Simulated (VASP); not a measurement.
# MgSe: relaxation of the cell

MgSe, Fm-3m (no. 225), 2 atoms in the cell. PBEsol; PAW potentials Se, Mg (PBE set).

## Input

INCAR.step1:
```
SYSTEM = MgSe
ALGO = Normal
EDIFF = 1E-8
EDIFFG = -0.005
ENCUT = 400
GGA = PS
IBRION = 2
ISIF = 3
ISMEAR = 0
KPAR = 2
LASPH = .TRUE.
LCHARG = .FALSE.
LREAL = .FALSE.
LWAVE = .FALSE.
NELM = 120
NSW = 60
PREC = Accurate
SIGMA = 0.02
```

INCAR.step2, as INCAR.step1 but for:
```
- EDIFFG = -0.005
- IBRION = 2
+ EDIFFG = -0.001
+ IBRION = 1
```

KPOINTS:
```
k-points
0
Gamma
  10 10 10
```

POSCAR.step1:
```
MgSe
1.0
    0.0000000000      2.7255000000      2.7255000000
    2.7255000000      0.0000000000      2.7255000000
    2.7255000000      2.7255000000      0.0000000000
Se Mg
1 1
Direct
    0.5000000000      0.5000000000      0.5000000000
    0.0000000000      0.0000000000      0.0000000000
```

Commands (each step's output is kept before the next begins):
```
cat potpaw_PBE.64/Se/POTCAR potpaw_PBE.64/Mg/POTCAR > POTCAR
cp INCAR.step1 INCAR
cp POSCAR.step1 POSCAR
mpirun -np 2 vasp_std > vasp.out
cp CONTCAR POSCAR
cp INCAR.step2 INCAR
mpirun -np 2 vasp_std > vasp.out
```

## Result

- Volume (A^3): 40.418
- Pressure left (GPa): -0.01
- Ionic steps: 4
- SCF steps in all: 40

Ionic steps (each pass sets up its plane waves anew for its first cell):

| Pass | Step | Energy (eV) | Volume (A^3/atom) | Pressure (GPa) | SCF steps |
|---|---|---|---|---|---|
| 1 | 1 | -8.10587 | 20.2460 | -0.12 | 13 |
| 1 | 2 | -8.10590 | 20.2000 | 0.02 | 8 |
| 2 | 3 | -8.10587 | 20.2000 | 0.02 | 13 |
| 2 | 4 | -8.10587 | 20.2089 | -0.01 | 6 |

The volume after each pass is 20.2000, 20.2089 A^3/atom.

VASP 6.6.1 took 24 s on 2 cores (Intel Xeon Platinum 8488C (Sapphire Rapids)), a shared host.
